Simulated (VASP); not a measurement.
Write the native input for VASP 6.6.1 that does the following.

```yaml
Task: single point
Functional: PBE
Potentials_or_basis: VASP PAW PBE potentials, release 64 (Y_sv, Co, B)
Cutoff: 520 eV
k_mesh: 6 × 6 × 8
Occupations: fermi-dirac, width 0.05 eV
Spin: collinear spin, ferromagnetic start
Starting_moments: "[0.0, 2.0, 2.0, 2.0, 2.0, 0.0] μB"
Further_INCAR_settings: ALGO = Normal; EDIFF = 1e-07; NBANDS = 38
```

The structure of YCo4B lies in POSCAR:

```
YCo4B
1.0
    4.9923474061      0.0000000000      0.0000000000
   -2.4961737030      4.3234996782      0.0000000000
    0.0000000000      0.0000000000      3.5045610000
Y Co B
1 4 1
Direct
    0.6666666667      0.3333333333      0.0000000000
    0.3333333333      0.6666666667      0.0000000000
    0.1577026667      0.3154053333      0.5000000000
    0.1577026667      0.8422973333      0.5000000000
    0.6845946667      0.8422973333      0.5000000000
    0.0000000000      0.0000000000      0.0000000000
```

The cell comes from a database or a generator and needn't be the stable form of this composition.

These files were run (other wordings do the same):

INCAR

```
PREC = Accurate
ENCUT = 520
EDIFF = 1E-7
ISMEAR = -1
SIGMA = 0.05
LREAL = False
LASPH = True
NELM = 150
ALGO = Normal
ISIF = 2
LWAVE = False
LCHARG = True
ISPIN = 2
MAGMOM = 0 2 2 2 2 0
LORBIT = 11
LMAXMIX = 4
GGA = PE
LELF = True
LVHAR = True
NBANDS = 38
```

KPOINTS

```
regular mesh
0
Gamma
  6 6 8
```

Potentials or basis: VASP PAW PBE potentials, release 64 (Y_sv, Co, B).

The run is started by

```sh
$ cat potpaw_PBE.64/Y_sv/POTCAR potpaw_PBE.64/Co/POTCAR potpaw_PBE.64/B/POTCAR > POTCAR
$ mpirun -np 1 vasp_std > vasp.out
```

Results of the run:

| Item | Value |
| --- | --- |
| Pressure | -1.5 GPa |
| Band gap on the k mesh | none (metal or under the smearing width) |
| Net moment | 4.16 μB per cell |
| Site moments | Y -0.23; Co +1.51, +1.00; B -0.03 μB |
| Valence electrons inside the program's atomic spheres | Y 9.74; Co 8.37, 8.36; B 1.64 |

Wall time 4.9 min on 1 thread of Intel(R) Xeon(R) Platinum 8259CL CPU @ 2.50GHz (Skylake/Cascade Lake), on a shared host, peak memory 0.35 GiB.
